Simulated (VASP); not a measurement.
# YNiI: a set of VASP runs

Several runs on YNiI, each with its own level, job or cell. The steps: rough relaxation of the start cell, second relaxation, reference run, full relaxation (SCAN + D3(BJ) + U + SOC, through ASE), changed input, relaxing cell and atoms (LDA + U, atoms displaced, through ASE), full relaxation (PBE + U, through ASE), a single point (BEEF-vdW, atoms displaced) and relaxation driven by ASE (revPBE + D2, atoms displaced). The cell is invented: other elements were put on sites of a known structure type. It may not be a known or stable phase.

Calculated with VASP 6.6.1; PBE, spin-polarised from a ferromagnetic start (one magnetic atom a cell); plane waves and PAW (Y_sv, Ni, I), in the first sound run; inputs show where later runs differ.

### 1. Set-up

Before any relaxation, the start is as follows. Symmetry: P-6m2, No. 187, hexagonal system. Conventional cell: a = 4.560 Å, b = 4.560 Å, c = 4.694 Å, α = 90.00°, β = 90.00°, γ = 120.00°. Nearest to Y lie 6 Ni at 3.53 Å and 6 I at 3.53 Å. Nearest to Ni lie 3 I at 2.63 Å. Nearest to I lie 3 Ni at 2.63 Å and 6 Y at 3.53 Å. Farther neighbours and most contacts between anions are not listed.

Structure file:

```xyz
3
Lattice="4.5598 0.0000 0.0000 -2.2799 3.9489 0.0000 0.0000 0.0000 4.6941" Properties=species:S:1:pos:R:3 pbc="T T T"
Y     0.0000    0.0000    0.0000
Ni    0.0000    2.6326    2.3471
I     2.2799    1.3163    2.3471
```

### 2. Rough relaxation of the start cell

The start is only an estimate, so a cheap relaxation brings it near a minimum before any careful run. PBE, the usual starting point, adds the gradient of the density.

File INCAR:

```
SYSTEM = YNiI
PREC = Normal
ENCUT = 400
EDIFF = 1E-05
NELM = 60
ISMEAR = -1
SIGMA = 0.05
LREAL = .FALSE.
ALGO = Fast
GGA = PE
NBANDS = 21
ISPIN = 2
MAGMOM = 0 1 0
LMAXMIX = 4
LORBIT = 11
LWAVE = .FALSE.
LCHARG = .FALSE.
IBRION = 2
NSW = 40
ISIF = 3
EDIFFG = -0.04
```

File POSCAR:

```
YNiI
1.0
    4.5597633400      0.0000000000      0.0000000000
   -2.2798816700      3.9488708900      0.0000000000
    0.0000000000      0.0000000000      4.6941196200
Y Ni I
1 1 1
Direct
    0.0000000000      0.0000000000      0.0000000000
    0.3333333300      0.6666666700      0.5000000000
    0.6666666700      0.3333333300      0.5000000000
```

File KPOINTS:

```
Automatic mesh
0
Gamma
4 4 4
0 0 0
```

The projector-augmented-wave data sets are Y_sv, Ni and I (PBE family, release 64).

Command:

```
$ mpirun -np 1 vasp_std
```

The program printed:

```text
[banner, memory and clock lines left out]
running    1 mpi-ranks, on    1 nodes
 distrk:  each k-point on    1 cores,    1 groups
 distr:  one band on    1 cores,    1 groups

 POSCAR found type information on POSCAR Y NiI
 POSCAR found :  3 types and       3 ions
 LDA part: xc-table for (Slater+PW92), standard interpolation
 POSCAR, INCAR and KPOINTS ok, starting setup
 FFT: planning ... GRIDC
 FFT: planning ... GRID_SOFT
 FFT: planning ... GRID
 WAVECAR not read
 entering main loop
       N       E                     dE             d eps       ncg     rms          rms(c)
DAV:   1     0.137411917132E+03    0.13741E+03   -0.10782E+04  1008   0.105E+03
DAV:   2    -0.479015848990E+01   -0.14220E+03   -0.13669E+03  1088   0.258E+02
DAV:   3    -0.137254358614E+02   -0.89353E+01   -0.87767E+01  1304   0.627E+01
DAV:   4    -0.141378093593E+02   -0.41237E+00   -0.40961E+00  1600   0.119E+01
DAV:   5    -0.141423046942E+02   -0.44953E-02   -0.44943E-02  1225   0.131E+00    0.179E+01
RMM:   6    -0.135057039030E+02    0.63660E+00   -0.95230E-01  1101   0.743E+00    0.103E+01
RMM:   7    -0.137688820827E+02   -0.26318E+00   -0.15220E+00  1228   0.569E+00    0.102E+01
RMM:   8    -0.134159873116E+02    0.35289E+00   -0.99166E-01  1151   0.845E+00    0.489E+00
RMM:   9    -0.134152720154E+02    0.71530E-03   -0.17548E-01  1263   0.354E+00    0.266E+00
RMM:  10    -0.134045480599E+02    0.10724E-01   -0.51483E-02  1303   0.112E+00    0.627E-01
RMM:  11    -0.134047706681E+02   -0.22261E-03   -0.15206E-02  1357   0.693E-01    0.350E-01
RMM:  12    -0.134048119981E+02   -0.41330E-04   -0.43641E-03  1388   0.338E-01    0.180E-01
RMM:  13    -0.134048464239E+02   -0.34426E-04   -0.14771E-03  1406   0.192E-01    0.658E-02
RMM:  14    -0.134048599742E+02   -0.13550E-04   -0.45905E-04  1340   0.114E-01    0.513E-02
RMM:  15    -0.134048761409E+02   -0.16167E-04   -0.16894E-04  1143   0.548E-02    0.239E-02
RMM:  16    -0.134048802525E+02   -0.41116E-05   -0.51629E-05   866   0.340E-02
   1 F= -.13404880E+02 E0= -.13399731E+02  d E =-.134049E+02  mag=     0.0000
 curvature:   0.00 expect dE= 0.000E+00 dE for cont linesearch  0.000E+00
 trial: gam= 0.00000 g(F)=  0.151E-44 g(S)=  0.129E+01 ort = 0.000E+00 (trialstep = 0.100E+01)
 search vector abs. value=  0.129E+01
 bond charge predicted
       N       E                     dE             d eps       ncg     rms          rms(c)
DAV:   1    -0.522362886214E+02   -0.38831E+02   -0.44287E+02  1203   0.183E+02    0.729E+01
RMM:   2    -0.257463527307E+02    0.26490E+02   -0.21472E+02  1460   0.394E+02    0.661E+02
RMM:   3    -0.949375875386E+01    0.16253E+02   -0.16947E+02  1329   0.927E+01    0.110E+02
RMM:   4     0.881512105787E+01    0.18309E+02   -0.41957E+01  1153   0.471E+01    0.494E+01
RMM:   5     0.138515174060E+02    0.50364E+01   -0.11438E+01  1178   0.292E+01    0.239E+01
RMM:   6     0.159920125722E+02    0.21405E+01   -0.70992E+00  1223   0.232E+01    0.153E+01
RMM:   7     0.159689410032E+02   -0.23072E-01   -0.14709E+00  1373   0.108E+01    0.136E+01
RMM:   8     0.159132068718E+02   -0.55734E-01   -0.70132E-01  1471   0.648E+00    0.119E+01
RMM:   9     0.158929973972E+02   -0.20209E-01   -0.33500E-01  1482   0.501E+00    0.105E+01
RMM:  10     0.158570749374E+02   -0.35922E-01   -0.41214E-01  1446   0.423E+00    0.961E+00
RMM:  11     0.158261961745E+02   -0.30879E-01   -0.29701E-01  1480   0.341E+00    0.916E+00
RMM:  12     0.157926792110E+02   -0.33517E-01   -0.31959E-01  1507   0.284E+00    0.879E+00
RMM:  13     0.157627434379E+02   -0.29936E-01   -0.28437E-01  1434   0.249E+00    0.850E+00
RMM:  14     0.157335576939E+02   -0.29186E-01   -0.27943E-01  1494   0.221E+00    0.824E+00
RMM:  15     0.157068318678E+02   -0.26726E-01   -0.25483E-01  1502   0.194E+00    0.821E+00
RMM:  16     0.156920270713E+02   -0.14805E-01   -0.12971E-01  1477   0.178E+00    0.826E+00
RMM:  17     0.156732801041E+02   -0.18747E-01   -0.17877E-01  1350   0.159E+00    0.828E+00
RMM:  18     0.156661398712E+02   -0.71402E-02   -0.60572E-02  1336   0.146E+00    0.829E+00
RMM:  19     0.156543470936E+02   -0.11793E-01   -0.11243E-01  1285   0.133E+00    0.831E+00
RMM:  20     0.156540552678E+02   -0.29183E-03   -0.64248E-03  1294   0.126E+00    0.824E+00
RMM:  21     0.156479716827E+02   -0.60836E-02   -0.62282E-02  1275   0.116E+00    0.820E+00
RMM:  22     0.156498552414E+02    0.18836E-02    0.24788E-02  1311   0.110E+00    0.815E+00
RMM:  23     0.156427150261E+02   -0.71402E-02   -0.47761E-02  1297   0.105E+00    0.810E+00
RMM:  24     0.156410578289E+02   -0.16572E-02    0.29841E-02  1412   0.106E+00    0.806E+00
RMM:  25     0.156340695916E+02   -0.69882E-02   -0.36829E-02  1348   0.991E-01    0.809E+00
RMM:  26     0.156451810102E+02    0.11111E-01    0.35248E-02  1435   0.982E-01    0.792E+00
RMM:  27     0.156496716691E+02    0.44907E-02   -0.22755E-02  1455   0.938E-01    0.783E+00
RMM:  28     0.156592764339E+02    0.96048E-02    0.25157E-02  1493   0.970E-01    0.763E+00
RMM:  29     0.156645311123E+02    0.52547E-02   -0.35032E-02  1521   0.106E+00    0.731E+00
RMM:  30     0.156699894952E+02    0.54584E-02   -0.15431E-02  1527   0.110E+00    0.678E+00
[...]
RMM:  49     0.155868336531E+02   -0.52577E-03   -0.51905E-02  1337   0.614E-01    0.105E+00
RMM:  50     0.155939967597E+02    0.71631E-02    0.21355E-02  1417   0.647E-01    0.901E-01
RMM:  51     0.155974832542E+02    0.34865E-02   -0.35729E-02  1458   0.794E-01    0.724E-01
RMM:  52     0.156009043367E+02    0.34211E-02    0.18547E-02  1388   0.617E-01    0.601E-01
RMM:  53     0.156016785564E+02    0.77422E-03   -0.23540E-02  1417   0.678E-01    0.480E-01
RMM:  54     0.156053552667E+02    0.36767E-02    0.82320E-03  1437   0.789E-01    0.281E-01
RMM:  55     0.156042140263E+02   -0.11412E-02   -0.11472E-02  1379   0.598E-01    0.262E-01
RMM:  56     0.156049519705E+02    0.73794E-03    0.84680E-03  1214   0.536E-01    0.240E-01
RMM:  57     0.156048844986E+02   -0.67472E-04   -0.14778E-03  1310   0.534E-01    0.234E-01
RMM:  58     0.156055214941E+02    0.63700E-03    0.67775E-03  1085   0.482E-01    0.242E-01
RMM:  59     0.156058733386E+02    0.35184E-03    0.38338E-03  1038   0.455E-01    0.248E-01
RMM:  60     0.156063111434E+02    0.43780E-03    0.46224E-03  1017   0.436E-01
|                                                                             |
|           W    W    AA    RRRRR   N    N  II  N    N   GGGG   !!!           |
|           W    W   A  A   R    R  NN   N  II  NN   N  G    G  !!!           |
|           W    W  A    A  R    R  N N  N  II  N N  N  G       !!!           |
|           W WW W  AAAAAA  RRRRR   N  N N  II  N  N N  G  GGG   !            |
|           WW  WW  A    A  R   R   N   NN  II  N   NN  G    G                |
|           W    W  A    A  R    R  N    N  II  N    N   GGGG   !!!           |
|                                                                             |
|     The electronic self-consistency was not achieved in the given           |
|     number of steps (NELM). The forces and other quantities evaluated       |
|     might not be reliable so examine the results carefully. If you find     |
|     spurious results, we suggest increasing NELM, if you were close to      |
|     convergence or switching to a different ALGO or adjusting the           |
|     density mixing parameters otherwise.                                    |
|                                                                             |

   2 F= 0.15606311E+02 E0= 0.15620394E+02  d E =0.290112E+02  mag=     0.1221
[... from here on, the cycles between the ionic steps are left out ...]
   3 F= -.13691852E+02 E0= -.13687034E+02  d E =-.286972E+00  mag=     0.0000
   4 F= -.13846095E+02 E0= -.13839729E+02  d E =-.441215E+00  mag=     0.0000
   5 F= -.14060281E+02 E0= -.14049937E+02  d E =-.655401E+00  mag=     0.0006
   6 F= -.14120129E+02 E0= -.14110274E+02  d E =-.715249E+00  mag=    -0.0000
   7 F= -.14135652E+02 E0= -.14126649E+02  d E =-.730772E+00  mag=     0.0000
   8 F= -.14139171E+02 E0= -.14130579E+02  d E =-.734291E+00  mag=    -0.0000
   9 F= -.14168426E+02 E0= -.14159575E+02  d E =-.292553E-01  mag=     0.0000
  10 F= -.14215986E+02 E0= -.14207613E+02  d E =-.768156E-01  mag=    -0.0000
  11 F= -.14218370E+02 E0= -.14211059E+02  d E =-.791992E-01  mag=     0.0000
  12 F= -.14218409E+02 E0= -.14210990E+02  d E =-.792378E-01  mag=     0.0000
  13 F= -.14218005E+02 E0= -.14210207E+02  d E =0.403108E-03  mag=     0.0000
 trial-energy change:    0.000403  1 .order    0.000021   -0.002439    0.002482
 step:   0.6716(harm=  0.8639)  dis= 0.00000  next Energy=   -14.218857 (dE=-0.448E-03)
 bond charge predicted
       N       E                     dE             d eps       ncg     rms          rms(c)
DAV:   1    -0.142489361808E+02   -0.30929E-01   -0.41889E-01  1254   0.644E+00    0.187E+00
RMM:   2    -0.143970405302E+02   -0.14810E+00   -0.66896E-01  1020   0.685E+00    0.409E+00
RMM:   3    -0.142196027433E+02    0.17744E+00   -0.27512E-01  1024   0.512E+00    0.346E-01
RMM:   4    -0.142184623606E+02    0.11404E-02   -0.14223E-02  1124   0.599E-01    0.183E-01
RMM:   5    -0.142187078641E+02   -0.24550E-03   -0.33559E-03  1307   0.325E-01    0.175E-01
RMM:   6    -0.142187955455E+02   -0.87681E-04   -0.63243E-04  1304   0.127E-01    0.124E-01
RMM:   7    -0.142188652309E+02   -0.69685E-04   -0.27491E-04  1144   0.877E-02    0.513E-02
RMM:   8    -0.142188933252E+02   -0.28094E-04   -0.15766E-04  1102   0.727E-02    0.156E-02
RMM:   9    -0.142189014918E+02   -0.81666E-05   -0.56513E-05   899   0.313E-02
  14 F= -.14218901E+02 E0= -.14211332E+02  d E =-.492890E-03  mag=    -0.0000
 curvature:  -0.43 expect dE=-0.280E-04 dE for cont linesearch -0.939E-05
 trial: gam= 0.00000 g(F)=  0.218E-44 g(S)=  0.649E-04 ort =-0.179E-03 (trialstep = 0.153E+01)
 search vector abs. value=  0.649E-04
 reached required accuracy - stopping structural energy minimisation
```

Run time: 1.9 min. Hardware: 1 MPI rank of Intel Xeon 6975P-C (Granite Rapids), shared host; peak memory 0.18 GiB.

The logs omit lines about the potential files and the build; timing stands in the text.

From OUTCAR (step 2):

```text
ion  position               nearest neighbor table
   1  0.000  0.000  0.000-   2 3.53   3 3.53   2 3.53   3 3.53   3 3.53   3 3.53   2 3.53   2 3.53
                             3 3.53   3 3.53   2 3.53   2 3.53
   2  0.333  0.667  0.500-   3 2.63   3 2.63   3 2.63   1 3.53   1 3.53   1 3.53   1 3.53   1 3.53
                             1 3.53
   3  0.667  0.333  0.500-   2 2.63   2 2.63   2 2.63   1 3.53   1 3.53   1 3.53   1 3.53   1 3.53
                             1 3.53

  LATTYP: Found a hexagonal cell.
 ALAT       =     4.5597633400
 C/A-ratio  =     1.0294656257

 Subroutine GETGRP returns: Found 12 space group operations
 (whereof 12 operations were pure point group operations)

The static configuration has the point symmetry D_3h.

 Found     12 irreducible k-points:

   k-points           NKPTS =     12   k-points in BZ     NKDIM =     12   number of bands    NBANDS=     21

   dimension x,y,z NGX =    24 NGY =   24 NGZ =   24
   dimension x,y,z NGXF=    48 NGYF=   48 NGZF=   48

   ENCUT  =  400.0 eV  29.40 Ry    5.42 a.u.   7.44  7.44  7.65*2*pi/ulx,y,z

   NELECT =      28.0000    total number of electrons

 k-points in reciprocal lattice and weights: Automatic mesh
   0.00000000  0.00000000  0.00000000       0.016
   0.25000000  0.00000000  0.00000000       0.094
   0.50000000  0.00000000  0.00000000       0.047
   0.25000000  0.25000000  0.00000000       0.094
   0.00000000  0.00000000  0.25000000       0.031
   0.25000000  0.00000000  0.25000000       0.188
   0.50000000  0.00000000  0.25000000       0.094
   0.25000000  0.25000000  0.25000000       0.188
   0.00000000  0.00000000  0.50000000       0.016
   0.25000000  0.00000000  0.50000000       0.094
   0.50000000  0.00000000  0.50000000       0.047
   0.25000000  0.25000000  0.50000000       0.094

 average (electrostatic) potential at core
       1 -33.3542       2 -83.2653       3 -90.7441

 E-fermi :   8.3463

 spin component 1
 k-point     1 :       0.0000    0.0000    0.0000
  band No.  band energies     occupation
    ...
     11       6.2387      1.00000
     12       6.2387      1.00000
     13       6.7335      1.00000
     14       6.7335      1.00000
     15       8.2537      0.86443
     16      10.0245      0.00000
     17      10.0245      0.00000
     18      10.1415      0.00000
     19      10.1415      0.00000
     20      12.0354      0.00000
    ...

 k-point     2 :       0.2500    0.0000    0.0000
  band No.  band energies     occupation
    ...
     10       6.0282      1.00000
     11       6.1503      1.00000
     12       6.4162      1.00000
     13       6.4216      1.00000
     14       7.3066      1.00000
     15       8.8464      0.00005
     16       9.3638      0.00000
     17       9.8993      0.00000
     18      10.1583      0.00000
     19      10.5802      0.00000
    ...

 k-point     3 :       0.5000    0.0000    0.0000
  band No.  band energies     occupation
    ...
     10       5.9907      1.00000
     11       6.0661      1.00000
     12       6.0828      1.00000
     13       6.7811      1.00000
     14       7.3869      1.00000
     15       9.8268      0.00000
     16      10.0419      0.00000
     17      10.1319      0.00000
     18      10.1732      0.00000
     19      10.2202      0.00000
    ...

 k-point     4 :       0.2500    0.2500    0.0000
  band No.  band energies     occupation
    ...
     10       5.9020      1.00000
     11       6.1315      1.00000
     12       6.2198      1.00000
     13       6.7464      1.00000
     14       8.3272      0.59415
     15       8.4505      0.11059
     16       9.0362      0.00000
     17       9.9927      0.00000
     18      11.0017      0.00000
     19      11.6037      0.00000
    ...

 k-point     5 :       0.0000    0.0000    0.2500
  band No.  band energies     occupation
    ...
     10       6.0255      1.00000
     11       6.3044      1.00000
     12       6.9100      1.00000
     13       6.9100      1.00000
     14       7.0125      1.00000
     15       8.5662      0.01215
     16       8.5662      0.01215
     17       9.1243      0.00000
     18      10.4421      0.00000
     19      10.4421      0.00000
    ...

 k-point     6 :       0.2500    0.0000    0.2500
  band No.  band energies     occupation
    ...
     10       6.0481      1.00000
     11       6.1170      1.00000
     12       6.3131      1.00000
     13       6.4755      1.00000
     14       7.7126      1.00000
     15       8.8340      0.00006
     16       9.2085      0.00000
     17      10.0801      0.00000
     18      10.8531      0.00000
     19      11.1941      0.00000
    ...

  Total       -0.0153897     -0.0153897     -0.0596982     -0.0000000      0.0000000     -0.0000000
  in kB       -0.3834539     -0.3834539     -1.4874613     -0.0000000      0.0000000     -0.0000000
  external PRESSURE =      -0.7514564 kB  Pullay stress =       0.0000000 kB

  energy-cutoff  :      400.00
  volume of cell :       64.30
      direct lattice vectors                 reciprocal lattice vectors
     4.369911557 -0.000000000  0.000000000     0.228837583  0.132119440  0.000000000
    -2.184955778  3.784454422 -0.000000000     0.000000000  0.264238881 -0.000000000
    -0.000000000  0.000000000  3.888214341     0.000000000  0.000000000  0.257187468

 POSITION                                       TOTAL-FORCE (eV/Angst)
 -----------------------------------------------------------------------------------
     -0.00000      0.00000     -0.00000         0.000000     -0.000000      0.000000
     -0.00000      2.52297      1.94411        -0.000000      0.000000      0.000000
      2.18496      1.26148      1.94411         0.000000     -0.000000      0.000000
 -----------------------------------------------------------------------------------
    total drift:                                0.000005     -0.000003     -0.000000

  FREE ENERGIE OF THE ION-ELECTRON SYSTEM (eV)
  ---------------------------------------------------
  free  energy   TOTEN  =       -14.2189014918 eV

  energy  without entropy=      -14.2037629838  energy(sigma->0) =      -14.21133224

 reached required accuracy - stopping structural energy minimisation

 total charge
# of ion       s       p       d       f       tot
--------------------------------------------------
    1        2.167   6.229   1.041   0.034   9.472
    2        0.398   0.392   8.524   0.000   9.314
    3        1.493   2.671   0.181   0.000   4.345
--------------------------------------------------
tot          4.058   9.292   9.747   0.034  23.131

 magnetization (x)
# of ion       s       p       d       f       tot
--------------------------------------------------
    1       -0.000  -0.000  -0.000   0.000  -0.000
    2        0.000  -0.000   0.000   0.000   0.000
    3       -0.000  -0.000   0.000   0.000  -0.000
--------------------------------------------------
tot         -0.000  -0.000   0.000   0.000  -0.000

[... 5 further parts left out ...]
```

CONTCAR:

```
YNiI
   1.00000000000000
     4.3699115565506830   -0.0000000000000000    0.0000000000000000
    -2.1849557782753415    3.7844544222500431   -0.0000000000000000
    -0.0000000000000000    0.0000000000000000    3.8882143410456176
  Y               Ni              I
     1     1     1
Direct
     0.0000000000000000    0.0000000000000000    0.0000000000000000
     0.3333333300000021    0.6666666699999979    0.5000000000000000
     0.6666666699999979    0.3333333300000021    0.5000000000000000
```

The moments of the start collapse, so the state is non-magnetic; other starts or orders were not tried. The k-mesh is coarse for a metal. LASPH is off, so gradient terms of the non-spherical density inside the spheres are left out; for open d or f shells this can shift gaps and moments. This relaxation is a rough one on cheap settings, only to bring the start near its minimum. After so large a change of volume the plane waves of the start cell no longer fit, so the final stress carries a basis-set error. The run keeps the 12 symmetry operations of its start, so it cannot find a distortion of lower symmetry.

The steps of the relaxation:

| step | energy less that of the first step (eV) | largest force (eV/Å) | pressure (GPa) | volume (Å³) |
| --- | --- | --- | --- | --- |
| 1 | 0.0000 | 0.0000 | -9.81 | 84.52 |
| 2 | 29.0112 | 0.0000 | 41.29 | 65.13 |
| 3 | -0.2870 | 0.0000 | -8.42 | 79.53 |
| 4 | -0.4412 | 0.0000 | -7.54 | 76.42 |
| 5 | -0.6554 | 0.0000 | -4.37 | 70.63 |
| 6 | -0.7152 | 0.0000 | -2.54 | 67.84 |
| 7 | -0.7308 | 0.0000 | -1.35 | 66.48 |
| 8 | -0.7343 | 0.0000 | -0.30 | 65.80 |
| 9 | -0.7635 | 0.0000 | -0.54 | 65.48 |
| 10 | -0.8111 | 0.0000 | 0.02 | 64.32 |
| 11 | -0.8135 | 0.0000 | 0.56 | 63.92 |
| 12 | -0.8135 | 0.0000 | 0.42 | 63.96 |
| 13 | -0.8131 | 0.0000 | -0.44 | 64.85 |
| 14 | -0.8140 | 0.0000 | -0.08 | 64.30 |

| cell as run | before | after | change |
| --- | --- | --- | --- |
| a (Å) | 4.560 | 4.370 | -4.2 % |
| b (Å) | 4.560 | 4.370 | -4.2 % |
| c (Å) | 4.694 | 3.888 | -17.2 % |
| volume (Å³/atom) | 28.17 | 21.43 | -23.9 % |

The relaxed structure:

```xyz
3
Lattice="4.3699 0.0000 0.0000 -2.1850 3.7845 0.0000 0.0000 0.0000 3.8882" Properties=species:S:1:pos:R:3 pbc="T T T"
Y     0.0000    0.0000    0.0000
Ni    0.0000    2.5230    1.9441
I     2.1850    1.2615    1.9441
```

This step gave:

```yaml
electrons: 28
bands: 21
irreducible_k_points: 12
symmetry_operations: 12
free_energy_toten: -14.22 eV
energy_at_zero_smearing: -14.21 eV
fermi_energy: 8.346 eV
pressure: -0.07515 GPa
metallic: yes
scf_cycles_over_all_ionic_steps: 239
```

The spin moment in the PAW sphere vanishes on all atoms.

It ends with forces that vanish by symmetry and a pressure of -0.08 GPa.

[end of part 1 of 5]

[Lines on the potential files, build, host, timing and source positions are cut from VASP's logs without a mark.]

[Logs are printed without paths, hosts, clocks, repeated set-up lines and the standing remarks that a program may print on its own settings, such as how far it seeks lower states.]

[Hosts, paths, dates, database ids (printed as entryN), source tags and the programs' standing remarks are cut or masked in the printed files.]

[A measured line is paired with the nearest computed mode of its activity, which favours agreement.]

[In band tables of VASP the shares of atoms and orbitals are scaled to a sum of 1 inside the atoms' spheres.]
